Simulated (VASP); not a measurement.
**LaPd3: the relaxed cell at several levels**

Which functional gives the lattice of LaPd3 as experiment finds it, and is a dearer one worth its cost? The levels: PBEsol, LDA, PBE, r2SCAN and PBEsol + D3(BJ). The start is a cell from a database of measured crystal structures.

Program: VASP 6.6.1. Level of theory: PBEsol; plane waves and PAW (La, Pd), in the first sound run; inputs show where later runs differ. Results are calculated unless marked as measured.

Most raw output is cut from this account.

### 1. The structure

Before any relaxation, the start is as follows. It takes space group Pm-3m (No. 221, cubic). Conventional cell: a = 4.228 Å, b = 4.228 Å, c = 4.228 Å, α = 90.00°, β = 90.00°, γ = 90.00°. Nearest to La lie 12 Pd at 2.99 Å. Nearest to Pd lie 4 La at 2.99 Å and 8 Pd at 2.99 Å. Farther neighbours are not listed.

Coordinates:

```xyz
4
Lattice="4.2280 0.0000 0.0000 0.0000 4.2280 0.0000 0.0000 0.0000 4.2280" Properties=species:S:1:pos:R:3 pbc="T T T"
La    0.0000    0.0000    0.0000
Pd    0.0000    2.1140    2.1140
Pd    2.1140    0.0000    2.1140
Pd    2.1140    2.1140    0.0000
```

### 2. Relaxation with PBEsol

The start need not lie at this functional's minimum. ISIF = 3 frees volume, shape and positions, and EDIFFG sets the threshold on forces and stress at which the search stops. PBEsol restores the gradient expansion of exchange and is tuned for the cells of solids.

INCAR reads:

```
SYSTEM = LaPd3
PREC = Accurate
ENCUT = 520
EDIFF = 1E-06
NELM = 100
ISMEAR = -1
SIGMA = 0.05
LREAL = .FALSE.
ALGO = Normal
GGA = PS
NBANDS = 26
LASPH = .TRUE.
LORBIT = 11
LWAVE = .FALSE.
LCHARG = .FALSE.
KPAR = 2
IBRION = 2
NSW = 60
ISIF = 3
EDIFFG = -0.01
```

POSCAR reads:

```
LaPd3
1.0
    4.2280000000      0.0000000000      0.0000000000
    0.0000000000      4.2280000000      0.0000000000
    0.0000000000      0.0000000000      4.2280000000
La Pd
1 3
Direct
    0.0000000000      0.0000000000      0.0000000000
    0.0000000000      0.5000000000      0.5000000000
    0.5000000000      0.0000000000      0.5000000000
    0.5000000000      0.5000000000      0.0000000000
```

KPOINTS reads:

```
Automatic mesh
0
Gamma
5 5 5
0 0 0
```

PAW data sets: La and Pd (PBE family, release 64).

Started as:

```console
> mpirun -np 2 vasp_std
```

Elapsed: 21 s, on 2 MPI ranks of Intel Xeon 6975P-C (Granite Rapids), shared host; peak memory 0.36 GiB; 35 s of CPU time.

This run has no spin polarisation. Its electron count is odd, so without a moment it is a metal by construction. The k-mesh is coarse for a metal. The PAW data sets were made with PBE, which is usual practice but a small mismatch for other functionals. The run keeps the 48 symmetry operations of its start, so it cannot find a distortion of lower symmetry.

Step by step:

```tsv
step	energy less that of the first step (eV)	largest force (eV/Å)	pressure (GPa)	volume (Å³)
1	0.0000	0.0000	-6.46	75.58
2	0.0057	0.0000	8.38	67.55
3	-0.0892	0.0000	-0.06	71.44
```

```tsv
conventional cell, symmetrised	before	after	change
a (Å)	4.228	4.149	-1.9 %
b (Å)	4.228	4.149	-1.9 %
c (Å)	4.228	4.149	-1.9 %
volume (Å³/atom)	18.89	17.86	-5.5 %
```

The relaxed structure:

```xyz
4
Lattice="4.1493 0.0000 0.0000 0.0000 4.1493 0.0000 0.0000 0.0000 4.1493" Properties=species:S:1:pos:R:3 pbc="T T T"
La    0.0000    0.0000    0.0000
Pd    0.0000    2.0747    2.0747
Pd    2.0747    0.0000    2.0747
Pd    2.0747    2.0747    0.0000
```

Numbers from this step:

| Quantity | Value |
| --- | --- |
| electrons | 41 |
| bands | 26 |
| irreducible k-points | 10 |
| symmetry operations | 48 |
| free energy (TOTEN) | -26.41 eV |
| energy at zero smearing | -26.41 eV |
| Fermi energy | 9.783 eV |
| pressure | -0.06030 GPa |
| metallic | yes |
| SCF cycles over all ionic steps | 34 |

It ends with forces that vanish by symmetry and a pressure of -0.06 GPa. The volume lies -5.5 % from that of the database's start, which holds the thermal and zero-point expansion of its experiment. The conventional cell has a = 4.149 Å.

### 3. Relaxation with LDA

This step: LDA; plane waves and PAW (La, Pd) (VASP 6.6.1).

LDA, the lowest rung, knows the local density alone.

INCAR, as its differences from that of step 2:

```diff
@@ -9,3 +9,3 @@
 ALGO = Normal
-GGA = PS
+GGA = CA
 NBANDS = 26
```

POSCAR is that of step 2.

KPOINTS is that of step 2.

Started as:

```console
> mpirun -np 2 vasp_std
```

Elapsed: 16 s, on 2 MPI ranks; peak memory 0.32 GiB.

The PAW data sets were made with PBE, though LDA sets exist; this is a small mismatch.

Step by step:

```tsv
step	energy less that of the first step (eV)	largest force (eV/Å)	pressure (GPa)	volume (Å³)
1	0.0000	0.0000	-9.71	75.58
2	0.0703	0.0000	15.96	63.73
3	-0.1971	0.0000	-0.21	69.70
4	-0.1971	0.0000	0.02	69.58
```

```tsv
conventional cell, symmetrised	before	after	change
a (Å)	4.228	4.113	-2.7 %
b (Å)	4.228	4.113	-2.7 %
c (Å)	4.228	4.113	-2.7 %
volume (Å³/atom)	18.89	17.40	-7.9 %
```

Final coordinates:

```xyz
4
Lattice="4.1131 0.0000 0.0000 0.0000 4.1131 0.0000 0.0000 0.0000 4.1131" Properties=species:S:1:pos:R:3 pbc="T T T"
La    0.0000    0.0000    0.0000
Pd    0.0000    2.0566    2.0566
Pd    2.0566    0.0000    2.0566
Pd    2.0566    2.0566    0.0000
```

This step gave:

```
free energy (TOTEN)             : -28.40 eV
energy at zero smearing         : -28.40 eV
Fermi energy                    : 10.03 eV
pressure                        : 0.02409 GPa
SCF cycles over all ionic steps : 43
```

It ends at 17.40 Å³/atom, -7.9 % from the start, with 0.02 GPa left. The conventional cell has a = 4.113 Å.

### 4. Relaxation with PBE

This step: PBE; plane waves and PAW (La, Pd) (VASP 6.6.1).

PBE, the usual starting point, adds the gradient of the density.

INCAR, as its differences from that of step 3:

```diff
@@ -9,3 +9,3 @@
 ALGO = Normal
-GGA = CA
+GGA = PE
 NBANDS = 26
```

POSCAR is that of step 3.

KPOINTS is that of step 3.

Started as:

```console
> mpirun -np 2 vasp_std
```

The job ended after 7.8 s (2 MPI ranks; peak memory 0.36 GiB; 15 s of CPU time).

Little changed from the start: no atom moved by 0.005 Å and no cell edge by 0.1 %.

It ends at 18.89 Å³/atom, under 0.05 % from the start, with 0.05 GPa left. The conventional cell has a = 4.228 Å.

### 5. Relaxation with r2SCAN

This step: r2SCAN; plane waves and PAW (La, Pd) (VASP 6.6.1).

r2SCAN adds the kinetic-energy density, costs more than a GGA and is run with LASPH.

INCAR, as its differences from that of step 4:

```diff
@@ -9,5 +9,5 @@
 ALGO = Normal
-GGA = PE
+METAGGA = R2SCAN
+LASPH = .TRUE.
 NBANDS = 26
-LASPH = .TRUE.
 LORBIT = 11
```

POSCAR is that of step 4.

KPOINTS is that of step 4.

Started as:

```console
> mpirun -np 2 vasp_std
```

The job ended after 46 s (2 MPI ranks; peak memory 0.38 GiB; 89 s of CPU time).

The steps of the relaxation:

```tsv
step	energy less that of the first step (eV)	largest force (eV/Å)	pressure (GPa)	volume (Å³)
1	0.0000	0.0000	-2.12	75.58
2	-0.0006	0.0000	2.22	72.88
3	-0.0095	0.0000	0.00	74.18
```

```tsv
conventional cell, symmetrised	before	after	change
a (Å)	4.228	4.202	-0.6 %
b (Å)	4.228	4.202	-0.6 %
c (Å)	4.228	4.202	-0.6 %
volume (Å³/atom)	18.89	18.55	-1.8 %
```

Final coordinates:

```xyz
4
Lattice="4.2018 0.0000 0.0000 0.0000 4.2018 0.0000 0.0000 0.0000 4.2018" Properties=species:S:1:pos:R:3 pbc="T T T"
La    0.0000    0.0000    0.0000
Pd    0.0000    2.1009    2.1009
Pd    2.1009    0.0000    2.1009
Pd    2.1009    2.1009    0.0000
```

It ends at 18.55 Å³/atom, -1.8 % from the start, with 0.00 GPa left. The conventional cell has a = 4.202 Å.

### 6. Relaxation with PBEsol + D3(BJ)

This step: PBEsol with D3(BJ); plane waves and PAW (La, Pd) (VASP 6.6.1).

A dispersion term adds the long-range attraction that semilocal functionals lack. D3 with Becke-Johnson damping keeps a finite attraction at short range.

INCAR, as its differences from that of step 5:

```diff
@@ -9,5 +9,6 @@
 ALGO = Normal
-METAGGA = R2SCAN
+GGA = PS
+IVDW = 12
+NBANDS = 26
 LASPH = .TRUE.
-NBANDS = 26
 LORBIT = 11
```

POSCAR is that of step 5.

KPOINTS is that of step 5.

Started as:

```console
> mpirun -np 2 vasp_std
```

Wall time 23 s (2 MPI ranks); peak memory 0.38 GiB.

After so large a change of volume the plane waves of the start cell no longer fit, so the final stress carries a basis-set error. Dispersion corrections of this kind ignore metallic screening and tend to overbind metals.

It ends at 17.10 Å³/atom, -9.5 % from the start, with -0.01 GPa left. The conventional cell has a = 4.090 Å. Against plain PBEsol, the dispersion term moves a by -1.4 %.

### 7. The cells as a table

This step: relaxed cells at several levels; plane waves and PAW (VASP 6.6.1).

This step runs nothing: it gathers the runs above.

Lengths are those of the conventional cell; cost is the wall time of each run, as given at its step, times its ranks, without the set-up around it. Results by level, by row:

```tsv
level	volume (Å³/atom)	change from the start (%)	a (Å)	cost (core minutes)
PBEsol	17.86	-5.5	4.149	0.7
LDA	17.4	-7.9	4.113	0.527
PBE	18.89	0	4.228	0.26
r2SCAN	18.55	-1.8	4.202	1.53
PBEsol + D3(BJ)	17.1	-9.5	4.09	0.767
```

### 8. What came out

```yaml
volume_pbesol: 17.86 Å³/atom
volume_lda: 17.40 Å³/atom
volume_pbe: 18.89 Å³/atom
volume_r2scan: 18.55 Å³/atom
volume_pbesol_d3_bj: 17.10 Å³/atom
```

For LaPd3 the levels give volumes between 17.10 Å³/atom (PBEsol + D3(BJ)) and 18.89 Å³/atom (PBE), a spread of 10.5 %, while the cost of the finished runs spans a factor of 5.9. Against the volume of the start, a cell from experiment, PBE comes nearest (under 0.05 %) and PBEsol + D3(BJ) lies farthest (-9.5 %); thermal expansion is in that cell alone. Within 2 % of it: PBE and r2SCAN. The costs hold the number of ionic steps as well as the price of the functional. Adding D3(BJ) to PBEsol changes the volume by -4.3 % (a by -1.4 %). Pairwise corrections of the D and TS kind ignore the screening in a metal, so they may overbind here. Within 0.02 Å all end in space group Pm-3m; the runs can't lower the symmetry of the start. The k-sampling is coarse for a metal, so the Fermi level, pressures and the shape of the cell carry errors. Each is a single relaxation on the plane waves of the start cell, so larger changes of volume carry a basis-set error that was not tested here. Zero-point and thermal expansion are not included.

[Lines on the potential files, build, host, timing and source positions are cut from VASP's logs without a mark.]

[Logs are printed without paths, hosts, clocks, repeated set-up lines and the standing remarks that a program may print on its own settings, such as how far it seeks lower states.]

[Hosts, paths, dates, database ids (printed as entryN), source tags and the programs' standing remarks are cut or masked in the printed files.]

[A measured line is paired with the nearest computed mode of its activity, which favours agreement.]

[In band tables of VASP the shares of atoms and orbitals are scaled to a sum of 1 inside the atoms' spheres.]
